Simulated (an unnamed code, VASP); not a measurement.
## HgI2: VASP beside the unnamed code

Wanted: the spread between two codes on one cell, functional and k mesh.

Main program and level: unnamed code; plane waves, with VASP 6.6.1 beside it; single point at LDA.

## Step 1: Set-up

Symmetry: Cmc2_1, No. 36, orthorhombic system. The conventional cell has a = 4.734 Å, b = 7.408 Å, c = 13.943 Å, α = 90.00°, β = 90.00°, γ = 90.00°. Hg has 2 I at 2.63 Å nearest. Nearest to I lie 1 Hg at 2.63 Å. I has 1 Hg at 2.63 Å nearest. Farther neighbours and most contacts between anions are not listed.

## Step 2: unnamed code: single point, LDA

The unnamed code runs on its default PAW (the set named soft_2) files.

With cell and atoms fixed, the geometry can't cause a difference; cores, projectors, grids and the points listed under the comparison can.

Contents of input.yaml:

```yaml
crystal:
  lattice:
    - [2.3668, -3.70415, 0.0]
    - [2.3668, 3.70415, 0.0]
    - [0.0, 0.0, 13.943]
  atoms:
    - { symbol: Hg, position: [0.3414, 0.6586, 0.5039] }
    - { symbol: Hg, position: [0.6586, 0.3414, 0.0039] }
    - { symbol: I, position: [0.5931, 0.4069, 0.3711] }
    - { symbol: I, position: [0.4069, 0.5931, 0.8711] }
    - { symbol: I, position: [0.0894, 0.9106, 0.6368] }
    - { symbol: I, position: [0.9106, 0.0894, 0.1368] }
hamiltonian:
  xc: lda
  pseudopotentials: { kind: paw }
kpoints:
  mp_grid: { grid: [5, 5, 2] }
scf:
  occupations: { method: gaussian, width: 0.01 }
  n_extra_bands: 5
output:
  forces: true
  stress: true
  eigenvalues: true
```

On the command line:

```sh
$ dft run input.yaml --threads 4 --pin off --max-ram 9216MiB --backend cpu --events-out ev --progress --plain --runs-dir out
```

Numbers of over 12 decimals in the logs are rounded to 6 here.

The log of the run:

```text
scf.n_extra_bands = 5 over 54 filled bands (N_el = 108.0): the run solves 59 bands
Engine: dft, aarch64-unknown-linux-gnu
Pseudopotentials: kind: paw
Pseudopotential: Hg, paw, valence charge 20, recommended cutoff 420 eV (normal), Hg.paw
Pseudopotential: I, paw, valence charge 17, recommended cutoff 420 eV (normal), I.paw
Functional definition: SPW92
  exchange = slater_x
  correlation = pw_c
Crystal: 6 atoms, lattice volume = 244.476 Å³
Basis set: ecut = 420 eV, 4801 PW (Γ)
Bands: 59, of which v1, the nominal top of the filled ones, is band 54 counted from 1 (53 counted from 0)
Symmetry: 4 space group operations
Space group: Cmc21 (ITA 36), of the structure as read, at distance tolerance 6.3e-5 Å
k-points: 18 of 50
Non-local potential: Hg, projectors of the file, l = 0: 3, l = 1: 2, l = 2: 2, l = 3: 1
Non-local potential: I, projectors of the file, l = 0: 2, l = 1: 2, l = 2: 2, l = 3: 2
PAW form: soft (Blöchl's): semilocal exchange-correlation on the pseudo side does not see the compensation charge
PAW frozen core: Hg, regenerated for the run's functional, and the local potential with it (the file was generated under x = pbe(κ = 0.804, μ = 0.219515), c = pbe(β = 0.066725))
PAW frozen core: I, regenerated for the run's functional, and the local potential with it (the file was generated under x = pbe(κ = 0.804, μ = 0.219515), c = pbe(β = 0.066725))
PAW one-centre angular grid: Hg, 590 points (default); XC on 64 Gauss nodes
PAW one-centre angular grid: I, 590 points (default); XC on 64 Gauss nodes
Initial density: superposition of atomic densities (neutral atoms: chi_scale 0, normalization atom), corrected by the library's trained network
Initial wavefunctions: pseudopotential atomic-orbital guess
Functional: x = slater, c = lda
SCF iter   1: F=—  HF=-56469.535499 eV  |F-HF|=—  |Δ(HF+E_count)|=         —  Δρ=4.19e-3  dr2=2.24e-2  ethr=1.77e-3  ⟨swp⟩=8.5  Hψ=4670  notcnv=0
preconditioner: auto → Resta (q_TF=auto, 2.381 Å⁻¹)  ε∞=4.8  [insulator: Δε(μ)=2.003 eV  Ē_g=8.741 eV  σ=0.010 eV  W_gap=1.00  n_scr=52 (ndim 8)  ℏωp=17.1 eV  f_vac=0.169  D(μ)=0.00/eV (n_scr^D=0)  ε∞_Penn≈4.8]
SCF iter   2: F=—  HF=-56469.532208 eV  |F-HF|=—  |Δ(HF+E_count)|=   3.29e-3  Δρ=2.22e-3  dr2=7.73e-3  ethr=2.07e-5  ⟨swp⟩=2.6  Hψ=1854  notcnv=0  defer=18
SCF iter   3: F=—  HF=-56469.531111 eV  |F-HF|=—  |Δ(HF+E_count)|=   1.10e-3  Δρ=4.00e-4  dr2=4.76e-4  ethr=7.16e-6  ⟨swp⟩=3.1  Hψ=1364  notcnv=0  defer=18
SCF iter   4: F=—  HF=-56469.531109 eV  |F-HF|=—  |Δ(HF+E_count)|=   2.17e-6  Δρ=1.32e-4  dr2=6.18e-5  ethr=4.41e-7  ⟨swp⟩=2.2  Hψ=1496  notcnv=0  defer=18
SCF iter   5: F=—  HF=-56469.531354 eV  |F-HF|=—  |Δ(HF+E_count)|=   2.45e-4  Δρ=4.38e-5  dr2=6.41e-6  ethr=5.72e-8  ⟨swp⟩=2.0  Hψ=1512  notcnv=0  defer=18
SCF iter   6: F=—  HF=-56469.531356 eV  |F-HF|=—  |Δ(HF+E_count)|=   1.71e-6  Δρ=1.30e-5  dr2=7.67e-7  ethr=5.94e-9  ⟨swp⟩=2.0  Hψ=1928  notcnv=0  defer=18
SCF iter   7: F=-56469.531356 eV  HF=-56469.531356 eV  |F-HF|=3.41e-9  |Δ(HF+E_count)|=   4.14e-7  Δρ=3.60e-6  dr2=6.68e-8  ethr=9.26e-11  ⟨swp⟩=11.3  Hψ=4955  notcnv=0
SCF 1 converged in 7 iterations: F = -56469.531356 eV  dr2 = 6.68e-8
  greatest PAW one-centre occupation: 1.000 electrons in one spin orbital (limit 2), on the I atom at site 2 (counted from 0), in its partial waves of l = 2
SCF converged after 7 iterations
Free energy (F): -56469.531356 eV
Harris-Foulkes:  -56469.531356 eV  (|F-HF|=3.41e-9)
Internal energy: -56469.531356 eV  (E = F + TS)
E sigma→0 (E₀):  -56469.531356 eV
Fermi energy:    5.789707 eV
--- Per-component energies (eV) ---
  E_band       = -2690.670138
  E_kinetic    = 1963.840556
  E_local      = -16247.591470  (includes V_loc(G=0)·N_el)
  E_nonlocal   = -182.296017
  E_hartree    = 7689.954526
  E_xc         = -943.833544
  E_vxc        = -1034.291697  (∫ρ·V_xc dr)
  E_paw        = -37948.289636  (= ΣΔE_a)
  E_vpaw       = -2570.247315  (= ΣTr[D̂ρ^β])
  E_aug_tail   = 0.001915  (compensation charges beyond the density's cutoff)
  E_ewald      = -10805.594733
  E_core_change = 4.277046  (= ΣΔE_core)
  E_smearing   = -0.000000  (= −TS)
  E_closure    = -0.000000  (closes the sum)
  Σ components = -56469.531356   (vs F -56469.531356, Δ=0.00e0)
--- Forces (eV/Å), atoms counted from 1 ---
  atom   1  Hg     0.00000000     0.00695297     0.00254924
  atom   2  Hg     0.00000000    -0.00695297     0.00254924
  atom   3  I      0.00000000    -0.02949158     0.12002028
  atom   4  I      0.00000000     0.02949158     0.12002028
  atom   5  I      0.00000000    -0.03034752    -0.12254385
  atom   6  I      0.00000000     0.03034752    -0.12254385
  max |Σ_I F_I| component: 5.13e-5 eV/Å
--- Stress (GPa, compression-positive) ---
       -1.163918       0.000000       0.000000
        0.000000      -1.324493       0.000000
        0.000000       0.000000      -1.720142
  P = ⅓ Tr σ = -1.4029 GPa (-14.029 kbar)
--- Band table (eV; the first three rows and the last of 18) ---
  k-point 0: bands = [... 50 lower, 4.6185, 4.6583, 4.6803, 4.7260, 6.8148, 7.9669, 8.7875, 8.9109, ... 1 higher]
  k-point 1: bands = [... 50 lower, 4.6400, 4.6400, 4.7812, 4.7812, 7.3948, 7.3948, 8.8708, 8.8708, ... 1 higher]
  k-point 2: bands = [... 50 lower, 4.3812, 4.5090, 4.5450, 4.7235, 7.2771, 7.7709, 9.2779, 9.3625, ... 1 higher]
  k-point 17: bands = [... 50 lower, 4.3517, 4.3517, 4.3900, 4.3900, 7.0190, 7.0190, 9.5054, 9.5054, ... 1 higher]
```

Run time: 5.2 s. Hardware: 4 threads of Arm Neoverse V1, shared host; peak memory 0.68 GiB.

The column dr2 measures how far the density is from self-consistency, as an energy; F and HF (Harris–Foulkes) agree once it is small.

The run ends at a pressure of -1.40 GPa, with forces up to 0.13 eV/Å.

## Step 3: VASP: single point, LDA

The same cell, functional (in two slightly different forms), mesh and smearing now go to VASP, with its own data sets and cutoff.

Lines of VASP's logs that name or quote its potential files are left out.

Contents of INCAR:

```
SYSTEM = HgI2
PREC = Accurate
ENCUT = 400
EDIFF = 1E-07
NELM = 100
ISMEAR = 0
SIGMA = 0.01
LREAL = .FALSE.
ALGO = Normal
GGA = CA
NBANDS = 32
LORBIT = 11
LWAVE = .FALSE.
LCHARG = .FALSE.
KPAR = 2
```

Contents of POSCAR:

```
HgI2
1.0
    2.3668000000     -3.7041500000      0.0000000000
    2.3668000000      3.7041500000      0.0000000000
    0.0000000000      0.0000000000     13.9430000000
Hg I
2 4
Direct
    0.3414000000      0.6586000000      0.5039000000
    0.6586000000      0.3414000000      0.0039000000
    0.5931000000      0.4069000000      0.3711000000
    0.4069000000      0.5931000000      0.8711000000
    0.0894000000      0.9106000000      0.6368000000
    0.9106000000      0.0894000000      0.1368000000
```

Contents of KPOINTS:

```
Automatic mesh
0
Gamma
5 5 2
0 0 0
```

Potentials, in the order of the species: Hg and I (PBE family, release 64).

On the command line:

```sh
$ mpirun -np 2 vasp_std
```

The log of the run:

```text
[banner, memory and clock lines left out]
running    2 mpi-ranks, on    1 nodes
 distrk:  each k-point on    1 cores,    2 groups
 distr:  one band on    1 cores,    1 groups

 POSCAR found type information on POSCAR HgI
 POSCAR found :  2 types and       6 ions
|                                                                             |
|               ----> ADVICE to this user running VASP <----                  |
|                                                                             |
|     You enforced a specific xc type in the INCAR file but a different       |
|     [... a line on the potential file left out ...]
|     I HOPE YOU KNOW WHAT YOU ARE DOING!                                     |
|                                                                             |

 LDA part: xc-table for (Slater(with rela. corr.)+CA(PZ))
 , standard interpolation
 POSCAR, INCAR and KPOINTS ok, starting setup
 FFT: planning ... GRIDC
 FFT: planning ... GRID_SOFT
 FFT: planning ... GRID
 WAVECAR not read
 entering main loop
       N       E                     dE             d eps       ncg     rms          rms(c)
DAV:   1     0.308019286053E+03    0.30802E+03   -0.18720E+04  1152   0.111E+03
DAV:   2     0.828084160649E+01   -0.29974E+03   -0.29201E+03  1456   0.255E+02
DAV:   3    -0.120342907424E+02   -0.20315E+02   -0.20233E+02  1392   0.679E+01
DAV:   4    -0.123975054252E+02   -0.36321E+00   -0.36307E+00  1408   0.926E+00
DAV:   5    -0.124010682902E+02   -0.35629E-02   -0.35627E-02  1368   0.108E+00    0.106E+01
DAV:   6    -0.114072584482E+02    0.99381E+00   -0.24150E+00  1208   0.157E+01    0.877E+00
DAV:   7    -0.113588278332E+02    0.48431E-01   -0.81635E-01  1304   0.427E+00    0.423E+00
DAV:   8    -0.113450616792E+02    0.13766E-01   -0.11176E-01  1224   0.278E+00    0.814E-01
DAV:   9    -0.113421744438E+02    0.28872E-02   -0.18434E-02  1176   0.125E+00    0.246E-01
DAV:  10    -0.113420725895E+02    0.10185E-03   -0.16898E-03  1368   0.289E-01    0.170E-01
DAV:  11    -0.113420459238E+02    0.26666E-04   -0.15616E-04  1216   0.694E-02    0.772E-02
DAV:  12    -0.113420476431E+02   -0.17192E-05   -0.11380E-04  1272   0.828E-02    0.307E-02
DAV:  13    -0.113420464220E+02    0.12210E-05   -0.14597E-05  1184   0.270E-02    0.251E-02
DAV:  14    -0.113420463613E+02    0.60709E-07   -0.42240E-07  1344   0.319E-03
   1 F= -.11342046E+02 E0= -.11342046E+02  d E =-.328281E-28
```

Parts of OUTCAR (step 3):

```text
ion  position               nearest neighbor table
   1  0.341  0.659  0.504-   3 2.63   5 2.63   5 3.52   5 3.52   3 3.52   3 3.52
   2  0.659  0.341  0.004-   4 2.63   6 2.63   6 3.52   6 3.52   4 3.52   4 3.52
   3  0.593  0.407  0.371-   1 2.63   1 3.52   1 3.52
   4  0.407  0.593  0.871-   2 2.63   2 3.52   2 3.52
   5  0.089  0.911  0.637-   1 2.63   1 3.52   1 3.52
   6  0.911  0.089  0.137-   2 2.63   2 3.52   2 3.52

  LATTYP: Found a base centered orthorhombic cell.
 ALAT       =     4.7336000000
 B/A-ratio  =     1.5650456312
 C/A-ratio  =     2.9455382795

 Subroutine GETGRP returns: Found  4 space group operations
 (whereof  2 operations were pure point group operations)

The static configuration has the point symmetry C_1h.
 The point group associated with its full space group is C_2v.

 Found     18 irreducible k-points:

   k-points           NKPTS =     18   k-points in BZ     NKDIM =     18   number of bands    NBANDS=     32

   dimension x,y,z NGX =    30 NGY =   30 NGZ =   96
   dimension x,y,z NGXF=    60 NGYF=   60 NGZF=  192

   ENCUT  =  400.0 eV  29.40 Ry    5.42 a.u.   7.17  7.17 22.74*2*pi/ulx,y,z

   NELECT =      52.0000    total number of electrons

 k-points in reciprocal lattice and weights: Automatic mesh
   0.00000000  0.00000000  0.00000000       0.020
   0.20000000  0.00000000  0.00000000       0.080
   0.40000000  0.00000000  0.00000000       0.080
   0.20000000  0.20000000  0.00000000       0.040
   0.40000000  0.20000000  0.00000000       0.080
  -0.40000000  0.20000000  0.00000000       0.080
  -0.20000000  0.20000000  0.00000000       0.040
   0.40000000  0.40000000  0.00000000       0.040
  -0.40000000  0.40000000  0.00000000       0.040
[...]
0.40000000  0.40000000  0.50000000       0.040
  -0.40000000  0.40000000  0.50000000       0.040

 average (electrostatic) potential at core
       1 -41.4078       2 -41.4078       3 -93.7399       4 -93.7399       5 -93.7525
       6 -93.7525

 E-fermi :   0.9343

 k-point     1 :       0.0000    0.0000    0.0000
  band No.  band energies     occupation
    ...
     22       0.6949      2.00000
     23       0.6993      2.00000
     24       0.7326      2.00000
     25       0.7612      2.00000
     26       0.8022      2.00000
     27       2.9033      0.00000
     28       4.0600      0.00000
     29       4.8483      0.00000
     30       4.9792      0.00000
     31       6.0744      0.00000
    ...

 k-point     2 :       0.2000    0.0000    0.0000
  band No.  band energies     occupation
    ...
     22       0.4282      2.00000
     23       0.4583      2.00000
     24       0.5834      2.00000
     25       0.6250      2.00000
     26       0.7995      2.00000
     27       3.3682      0.00000
     28       3.8628      0.00000
     29       5.3346      0.00000
     30       5.4228      0.00000
     31       6.0230      0.00000
    ...

 k-point     3 :       0.4000    0.0000    0.0000
  band No.  band energies     occupation
    ...
     22       0.2619      2.00000
     23       0.3885      2.00000
     24       0.4345      2.00000
     25       0.5074      2.00000
     26       0.6768      2.00000
     27       3.1389      0.00000
     28       3.4904      0.00000
     29       4.9438      0.00000
     30       5.0277      0.00000
     31       6.1343      0.00000
    ...

  Total       -1.7447944     -1.4003170     -2.0305791      0.0000000      0.0000000      0.0000000
  in kB      -11.4345345     -9.1769974    -13.3074287      0.0000000      0.0000000      0.0000000
  external PRESSURE =     -11.3063202 kB  Pullay stress =       0.0000000 kB

  energy-cutoff  :      400.00
  volume of cell :      244.48
      direct lattice vectors                 reciprocal lattice vectors
     2.366800000 -3.704150000  0.000000000     0.211255704 -0.134983734  0.000000000
     2.366800000  3.704150000  0.000000000     0.211255704  0.134983734  0.000000000
     0.000000000  0.000000000 13.943000000     0.000000000  0.000000000  0.071720577

 POSITION                                       TOTAL-FORCE (eV/Angst)
 -----------------------------------------------------------------------------------
      2.36680      1.17496      7.02588         0.000000      0.007576      0.002866
      2.36680     -1.17496      0.05438         0.000000     -0.007576      0.002866
      2.36680     -0.68971      5.17425         0.000000     -0.104916      0.035303
      2.36680      0.68971     12.14575         0.000000      0.104916      0.035303
      2.36680      3.04185      8.87890         0.000000      0.044815     -0.038169
      2.36680     -3.04185      1.90740         0.000000     -0.044815     -0.038169
 -----------------------------------------------------------------------------------
    total drift:                               -0.000000     -0.000000      0.000277

  FREE ENERGIE OF THE ION-ELECTRON SYSTEM (eV)
  ---------------------------------------------------
  free  energy   TOTEN  =       -11.3420463613 eV

  energy  without entropy=      -11.3420463613  energy(sigma->0) =      -11.34204636

 total charge
# of ion       s       p       d       tot
------------------------------------------
    1        0.767   0.310   9.374  10.450
    2        0.767   0.310   9.374  10.450
    3        1.521   2.709   0.020   4.250
    4        1.521   2.709   0.020   4.250
    5        1.521   2.711   0.019   4.250
    6        1.521   2.711   0.019   4.250
--------------------------------------------------
tot          7.617  11.458  18.825  37.900

[... 3 further parts left out ...]
```

The PAW data sets were made with PBE, though LDA sets exist; this is a small mismatch.

## Step 4: Differences

Known differences besides the potentials themselves: the two LDA forms differ slightly; the data sets hold 108 valence electrons in the unnamed code (default PAW (the set named soft_2) files) and 52 in VASP; the cutoff is 420 eV in the unnamed code and 400 eV in VASP; the unnamed code makes its cores anew for this functional, VASP keeps those of its PBE data sets; VASP's log shows a relativistic correction to its local exchange, the unnamed code's none. Total energies have different zeros and are not compared.

Both answers:

```
              quantity  unnamed  VASP  difference
        pressure (GPa)   -1.40  -1.13       -0.27
gap on the k mesh (eV)   2.017  2.023      -0.006
```

Forces (eV/Å; atoms numbered as in POSCAR):

```
atom        unnamed x, y, z           VASP x, y, z
 Hg1    0.000, 0.007, 0.003    0.000, 0.008, 0.003
 Hg2   0.000, -0.007, 0.003   0.000, -0.008, 0.003
  I3   0.000, -0.029, 0.120   0.000, -0.105, 0.035
  I4    0.000, 0.029, 0.120    0.000, 0.105, 0.035
  I5  0.000, -0.030, -0.123   0.000, 0.045, -0.038
  I6   0.000, 0.030, -0.123  0.000, -0.045, -0.038
```

The forces differ by 53 meV/Å r.m.s., which is 127.4 % of the r.m.s. force of 0.04 eV/Å (both taken over all components). A gap on the mesh is an upper bound, since the band edges may lie between its points; neither run holds spin-orbit coupling, which can move the band edges of a compound of Hg.

## Step 5: Other set-ups

Further runs change the set-up of one program: the unnamed code's method, potentials or start, or VASP's data sets, cutoff or form of LDA. The table gives the unnamed code less VASP for each quantity, since a change that brings one quantity closer may part another.

```
                                       run  r.m.s. force difference (meV/Å)  pressure (GPa)  gap on the k mesh (eV)
                                  as above                               53           -0.27                 -0.0060
                      cores kept as stored                               50           -0.25                 -0.0056
  the unnamed code's larger PAW set (cutoff 1000 eV)                               52           -0.26                 -0.0096
norm-conserving potentials (cutoff 952 eV)                               70           -0.37                  -0.012
```

Wall times of the further runs, in the table's order: the unnamed code 5.2 s, the unnamed code 31 s and the unnamed code 19 s, on 4 threads of Arm Neoverse V1, shared host.

## Step 6: Summary of results

| Item | Value |
| --- | --- |
| r.m.s. force difference (single point, LDA) | 53 meV/Å |

What this shows: The r.m.s. force difference is 53 meV/Å (single point, LDA), beyond the 12 meV/Å picked in this series as the mark of a large difference. Single point, LDA, the unnamed code's larger PAW set (cutoff 1000 eV): the difference in gap on the k mesh goes from -0.0060 to -0.0096 eV. Single point, LDA, norm-conserving potentials (cutoff 952 eV): r.m.s. force difference goes from 53 to 70 meV/Å; the difference in pressure goes from -0.27 to -0.37 GPa; the difference in gap on the k mesh goes from -0.0060 to -0.012 eV. 1 further run of this series is not shown here. How closely two codes agree says nothing of how well the functional describes the real material.

[Lines on the potential files, build, host, timing and source positions are cut from VASP's logs without a mark.]

[Logs are printed without paths, hosts, clocks, repeated set-up lines and the standing remarks that a program may print on its own settings, such as how far it seeks lower states.]

[Hosts, paths, dates, database ids (printed as entryN), source tags and the programs' standing remarks are cut or masked in the printed files.]

[VASP's PBE data sets in a run with another functional are called a small mismatch above; for pressures it isn't always small: they can move by 1 GPa and more.]
